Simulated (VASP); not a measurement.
# RuRh (P-6m2) in VASP: a series of runs

Runs on RuRh. Level: PBEsol. Tasks: single point.

Program: VASP 6.6.1. These are calculated values, not measurements. Logs are shortened: lines on timing, memory, paths and dates and some standing lists are left out, and cuts for length are marked.

## Step 1: The cell of the first run

The structure is hexagonal, space group P-6m2 (No. 187). Conventional cell: a = 2.285 Å, b = 2.285 Å, c = 3.625 Å, α = 90.00°, β = 90.00°, γ = 120.00°. Within 3.0 Å of Ru (site symmetry -6m2) lie 6 Rh at 2.24 Å and 6 Ru at 2.29 Å. Within 3.0 Å of Rh (site symmetry -6m2) lie 6 Ru at 2.24 Å and 6 Rh at 2.29 Å.

## Step 2: Single point, PBEsol (8.20 Å³/atom)

File INCAR:

```
PREC = Accurate ; ENCUT = 520
EDIFF = 1E-6 ; ISMEAR = -1
SIGMA = 0.05 ; LREAL = False
LASPH = True ; NELM = 100
ALGO = Normal ; ISIF = 2
LWAVE = False ; LCHARG = False
GGA = PS ; NBANDS = 22
```

File KPOINTS:

```
Automatic mesh
0
Gamma
  15 15 9
```

File POSCAR:

```
RuRh
1.0
    2.2852091327      0.0000000000      0.0000000000
   -1.1426045663      1.9790491619      0.0000000000
    0.0000000000      0.0000000000      3.6253840630
Ru Rh
1 1
Direct
    0.0000000000      0.0000000000      0.5000000000
    0.6666666667      0.3333333333      0.0000000000
```

Potentials or basis: VASP PAW PBE potentials, release 64 (Ru_pv, Rh_pv).

Run with:

```
$ cat potpaw_PBE.64/Ru_pv/POTCAR potpaw_PBE.64/Rh_pv/POTCAR > POTCAR
$ mpirun -np 1 vasp_std > vasp.out
```

OUTCAR:

```text
PREC = Accurate
   ENCUT = 520
   EDIFF = 1E-6
   ISMEAR = -1
   LREAL = False
   LASPH = True
   NELM = 100
   ISIF = 2
   GGA = PS

 ion  position               nearest neighbor table
   1  0.000  0.000  0.500-   2 2.24   2 2.24   2 2.24   2 2.24   2 2.24   2 2.24   2 3.20   2 3.20
                             2 3.20   2 3.20   2 3.20   2 3.20
   2  0.667  0.333  0.000-   1 2.24   1 2.24   1 2.24   1 2.24   1 2.24   1 2.24   1 3.20   1 3.20
                             1 3.20   1 3.20   1 3.20   1 3.20

  LATTYP: Found a hexagonal cell.
 ALAT       =     2.2852091327
 C/A-ratio  =     1.5864561414

  Lattice vectors:

 A1 = (   2.2852091327,   0.0000000000,   0.0000000000)
 A2 = (  -1.1426045663,   1.9790491619,   0.0000000000)
 A3 = (   0.0000000000,   0.0000000000,   3.6253840630)

Analysis of symmetry for initial positions (statically):
=====================================================================
 Subroutine PRICEL returns:
 Original cell was already a primitive cell.

 Routine SETGRP: Setting up the symmetry group for a
 hexagonal supercell.

 Subroutine GETGRP returns: Found 12 space group operations
 (whereof 12 operations were pure point group operations)
 out of a pool of 24 trial point group operations.

The static configuration has the point symmetry D_3h.

Analysis of symmetry for dynamics (positions and initial velocities):
=====================================================================
 Subroutine PRICEL returns:
 Original cell was already a primitive cell.

 Routine SETGRP: Setting up the symmetry group for a
 hexagonal supercell.

 Subroutine GETGRP returns: Found 12 space group operations
 (whereof 12 operations were pure point group operations)
 out of a pool of 24 trial point group operations.

The dynamic configuration has the point symmetry D_3h.

 Subroutine INISYM returns: Found 12 space group operations
 (whereof 12 operations are pure point group operations),
 and found     1 'primitive' translations

----------------------------------------------------------------------------------------

                                     Primitive cell

  volume of cell :      16.3959

  direct lattice vectors                    reciprocal lattice vectors
     2.285209133  0.000000000  0.000000000     0.437596711  0.252646579  0.000000000
    -1.142604566  1.979049162  0.000000000     0.000000000  0.505293158  0.000000000
[... 80 lines left out ...]
   LNONCOLLINEAR =      F non collinear calculations
   LSORBIT =      F    spin-orbit coupling
   LASPH  =      T    aspherical Exc in radial PAW
   ENCUT  =  520.0 eV  38.22 Ry    6.18 a.u.   4.25  4.25  6.74*2*pi/ulx,y,z
   NELM   =    100;   NELMIN=  2; NELMDL= -5     # of ELM steps
   EDIFF  = 0.1E-05   stopping-criterion for ELM
   LREAL  =      F    real-space projection
   EDIFFG = 0.1E-04   stopping-criterion for IOM
   NSW    =      0    number of steps for IOM
   IBRION =     -1    ionic relax: 0-MD 1-quasi-New 2-CG
   NFREE  =      0    steps in history (QN), initial steepest desc. (CG)
   ISIF   =      2    stress and relaxation
   ISYM   =      2    0-nonsym 1-usesym 2-fastsym
   POTIM  = 0.5000    time-step for ionic-motion
   TEBEG  =    0.0;   TEEND  =   0.0 temperature during run
   PSTRESS=    0.0 pullay stress
   NELECT =      29.0000    total number of electrons
   NUPDOWN=      -1.0000    fix difference up-down
   EMIN   =  10.00;   EMAX   =-10.00  energy-range for DOS
   EFERMI =   0.00;   METHOD = LEGACY
   ISMEAR =    -1;   SIGMA  =   0.05  broadening in eV -4-tet -1-fermi 0-gaus
   EFERMI_NEDOS =   21; number of points for ismear=-14 and -15
   IALGO  =     38    algorithm
   IMIX   =      4    mixing-type and parameters
     AMIX     =   0.40;   BMIX     =  1.00
     AMIX_MAG =   1.60;   BMIX_MAG =  1.00
  volume/ion in A,a.u.               =       8.20        55.32
  Fermi-wavevector in a.u.,A,eV,Ry     =   1.979833  3.741343 53.331304  3.919740
  Thomas-Fermi vector in A             =   3.000324
   LORBIT       =      0    0 simple, 1 ext, 2 COOP (PROOUT), +10 PAW based schemes
   GGA     = PS    functional components
   LHFCALC =     F    Hartree Fock is set to
   AEXX    =    0.0000 exact exchange contribution
   IVDW    =     0    specifies the selected vdW correction
   LEPSILON=     F    determine dielectric tensor
   LRPA    =     F    only Hartree local field effects (RPA)
 non-spin polarized calculation
  energy-cutoff  :      520.00
  volume of cell :       16.40
 maximum number of plane-waves:       462
 NGX is ok and might be reduce to    18
   NGX =  9   NGY =  9   NGZ = 13

 number of electron      29.0000009 magnetization

 Free energy of the ion-electron system (eV)
  ---------------------------------------------------
  ext. energy  EPLUGINS =         0.00000000
  ---------------------------------------------------
  free energy    TOTEN  =        -7.73889876 eV

  energy without entropy =       -7.72802516  energy(sigma->0) =       -7.73346196

 E-fermi :  24.6499     XC(G=0): -17.7143

 val. band max:       24.6439525380   @ k =   0.2667   0.2000   0.2222
 cond. band min:      24.6906393401   @ k =   0.2667   0.0667   0.2222
 fundamental gap:      0.0466868021
 Fermi energy:        24.6498749474

 k-point     1 :       0.0000    0.0000    0.0000
  band No.  band energies     occupation
      1     -25.9722      2.00000
      2     -23.3638      2.00000
      3     -23.3638      2.00000
      4     -19.6276      2.00000
      5     -18.4654      2.00000
      6     -18.4654      2.00000
[... 589 lines left out ...]
     21      41.0988      0.00000
     22      42.0394      0.00000

 [... further k-points ...]

------------------------ aborting loop because EDIFF is reached ----------------------------------------

  FORCE on cell =-STRESS in cart. coord.  units (eV):
  Direction    XX          YY          ZZ          XY          YZ          ZX
  --------------------------------------------------------------------------------------
  -------------------------------------------------------------------------------------
  Total       51.1949114     51.1949114     54.8861974      0.0000000     -0.0000000      0.0000000
  in kB     5002.6581092   5002.6581093   5363.3627417      0.0000001     -0.0000000      0.0000000
  external PRESSURE =    5122.8929867 kB  Pullay stress =       0.0000000 kB

 VOLUME and BASIS-vectors are now :
 -----------------------------------------------------------------------------
  energy-cutoff  :      520.00
  volume of cell :       16.40
      direct lattice vectors                 reciprocal lattice vectors
     2.285209133  0.000000000  0.000000000     0.437596711  0.252646579  0.000000000
    -1.142604566  1.979049162  0.000000000     0.000000000  0.505293158  0.000000000
     0.000000000  0.000000000  3.625384063     0.000000000  0.000000000  0.275832845

 POSITION                                       TOTAL-FORCE (eV/Angst)
 -----------------------------------------------------------------------------------
      0.00000      0.00000      1.81269        -0.000000      0.000000      0.000000
      1.14260      0.65968      0.00000         0.000000     -0.000000      0.000000
 -----------------------------------------------------------------------------------
    total drift:                               -0.000000      0.000000      0.000000

  FREE ENERGIE OF THE ION-ELECTRON SYSTEM (eV)
  ---------------------------------------------------
  free  energy   TOTEN  =        -7.7388987555 eV

  energy  without entropy=       -7.7280251615  energy(sigma->0) =       -7.73346196
```

It took 31 s on 1 thread of AMD EPYC 7R13 (Zen 3), shared host; peak memory 0.13 GiB.

What came out:

| Property | Result |
| --- | --- |
| Free energy | -7.7389 eV |
| Pressure | 512.3 GPa |
| Band gap on the k mesh | zero (an odd number of electrons rules out a gap without spin polarisation) |

Caveat: the cell stands under pressure; the PAW data sets were made with another functional, which shifts forces and pressure a little.

## Step 3: Single point, PBEsol (9.56 Å³/atom)

This run uses another cell than the first one, of 9.56 Å³/atom.

File INCAR:

```
PREC = Accurate
ENCUT = 520
EDIFF = 1E-7
ISMEAR = -1
SIGMA = 0.05
LREAL = F
LASPH = T
NELM = 60
ALGO = Normal
ISIF = 2
LWAVE = F
LCHARG = F
GGA = PS
NBANDS = 22
```

KPOINTS is that of step 2.

File POSCAR:

```
RuRh
1.0
    2.4057004396      0.0000000000      0.0000000000
   -1.2028502198      2.0833976946      0.0000000000
    0.0000000000      0.0000000000      3.8165382370
Ru Rh
1 1
Direct
    0.0000000000      0.0000000000      0.5000000000
    0.6666666667      0.3333333333      0.0000000000
```

Potentials or basis: VASP PAW PBE potentials, release 64 (Ru_pv, Rh_pv).

Run with:

```
$ cat potpaw_PBE.64/Ru_pv/POTCAR potpaw_PBE.64/Rh_pv/POTCAR > POTCAR
$ mpirun -np 1 vasp_std > vasp.out
```

OUTCAR:

```text
PREC = Accurate
   ENCUT = 520
   EDIFF = 1E-7
   ISMEAR = -1
   LREAL = F
   LASPH = T
   NELM = 60
   ISIF = 2
   GGA = PS

 ion  position               nearest neighbor table
   1  0.000  0.000  0.500-   2 2.36   2 2.36   2 2.36   2 2.36   2 2.36   2 2.36
   2  0.667  0.333  0.000-   1 2.36   1 2.36   1 2.36   1 2.36   1 2.36   1 2.36

  LATTYP: Found a hexagonal cell.
 ALAT       =     2.4057004396
 C/A-ratio  =     1.5864561415

  Lattice vectors:

 A1 = (   2.4057004396,   0.0000000000,   0.0000000000)
 A2 = (  -1.2028502198,   2.0833976946,   0.0000000000)
 A3 = (   0.0000000000,   0.0000000000,   3.8165382370)

Analysis of symmetry for initial positions (statically):
=====================================================================
 Subroutine PRICEL returns:
 Original cell was already a primitive cell.

 Routine SETGRP: Setting up the symmetry group for a
 hexagonal supercell.

 Subroutine GETGRP returns: Found 12 space group operations
 (whereof 12 operations were pure point group operations)
 out of a pool of 24 trial point group operations.

[... 158 lines left out ...]
  free energy    TOTEN  =       -13.96456323 eV

  energy without entropy =      -13.95241671  energy(sigma->0) =      -13.95848997

 E-fermi :  20.3426     XC(G=0): -16.6196

 val. band max:       20.3407098826   @ k =   0.3333   0.0000   0.4444
 cond. band min:      20.3827811770   @ k =   0.2000   0.2000   0.1111
 fundamental gap:      0.0420712944
 Fermi energy:        20.3425866930

 k-point     1 :       0.0000    0.0000    0.0000
  band No.  band energies     occupation
      1     -28.7263      2.00000
      2     -27.1931      2.00000
      3     -27.1931      2.00000
      4     -23.5624      2.00000
      5     -22.6332      2.00000
      6     -22.6332      2.00000
[... 589 lines left out ...]
     21      35.7863      0.00000
     22      36.6685      0.00000

 [... further k-points ...]

------------------------ aborting loop because EDIFF is reached ----------------------------------------

  FORCE on cell =-STRESS in cart. coord.  units (eV):
  Direction    XX          YY          ZZ          XY          YZ          ZX
  --------------------------------------------------------------------------------------
  -------------------------------------------------------------------------------------
  Total       28.7739673     28.7739673     30.9023666      0.0000000      0.0000000      0.0000000
  in kB     2410.0551658   2410.0551659   2588.3260195      0.0000000      0.0000000      0.0000000
  external PRESSURE =    2469.4787837 kB  Pullay stress =       0.0000000 kB

 VOLUME and BASIS-vectors are now :
 -----------------------------------------------------------------------------
  energy-cutoff  :      520.00
  volume of cell :       19.13
      direct lattice vectors                 reciprocal lattice vectors
     2.405700440  0.000000000  0.000000000     0.415679352  0.239992586  0.000000000
    -1.202850220  2.083397695  0.000000000     0.000000000  0.479985172  0.000000000
     0.000000000  0.000000000  3.816538237     0.000000000  0.000000000  0.262017550

 POSITION                                       TOTAL-FORCE (eV/Angst)
 -----------------------------------------------------------------------------------
      0.00000      0.00000      1.90827         0.000000      0.000000      0.000000
      1.20285      0.69447      0.00000        -0.000000     -0.000000      0.000000
 -----------------------------------------------------------------------------------
    total drift:                               -0.000000      0.000000      0.000000

  FREE ENERGIE OF THE ION-ELECTRON SYSTEM (eV)
  ---------------------------------------------------
  free  energy   TOTEN  =       -13.9645632329 eV

  energy  without entropy=      -13.9524167087  energy(sigma->0) =      -13.95848997
```

It took 34 s on 1 thread of AMD EPYC 7R13 (Zen 3), shared host; peak memory 0.14 GiB.

Results:

* Free energy: -13.9646 eV
* Pressure: 246.9 GPa
* Band gap on the k mesh: zero (an odd number of electrons rules out a gap without spin polarisation)

Stress tensor (GPa, compression positive):
```
241.01   0.00   0.00
  0.00 241.01   0.00
  0.00   0.00 258.83
```

Caveat: the cell stands under pressure; the PAW data sets were made with another functional, which shifts forces and pressure a little.

## Step 4: Single point, PBEsol (9.56 Å³/atom)

This run uses another cell than the first one, of 9.56 Å³/atom.

File INCAR:

```
SYSTEM = RuRh
PREC = Accurate ; ENCUT = 520
EDIFF = 1E-6 ; ISMEAR = -1
SIGMA = 0.05 ; LREAL = .False.
LASPH = .True. ; NELM = 100
ALGO = Normal ; ISIF = 2
LWAVE = .False. ; LCHARG = .False.
GGA = PS ; NBANDS = 22
```

File KPOINTS:

```
Automatic mesh
0
Gamma
  15 15 9
  0 0 0
```

POSCAR is that of step 3.

Run with:

```
$ cat potpaw_PBE.64/Ru_pv/POTCAR potpaw_PBE.64/Rh_pv/POTCAR > POTCAR
$ mpirun -np 1 vasp_std > vasp.out
```

Wall time 32 s (1 thread of AMD EPYC 7R13 (Zen 3), shared host); peak memory 0.14 GiB.

It converged, with:

* Free energy: -13.9646 eV
* Pressure: 247.0 GPa
* Band gap on the k mesh: zero (an odd number of electrons rules out a gap without spin polarisation)

Stress tensor (GPa, compression positive):
```
241.02   0.00   0.00
  0.00 241.02   0.00
  0.00   0.00 258.86
```

Levels at points of the mesh, in eV from the Fermi level:
```csv
k point,band 12,band 13,band 14,band 15,band 16,band 17
"(0.00, 0.00, 0.00)",-3.87,-3.87,-3.37,-3.37,0.90,0.90
```

Caveat: the cell stands under pressure; the PAW data sets were made with another functional, which shifts forces and pressure a little.
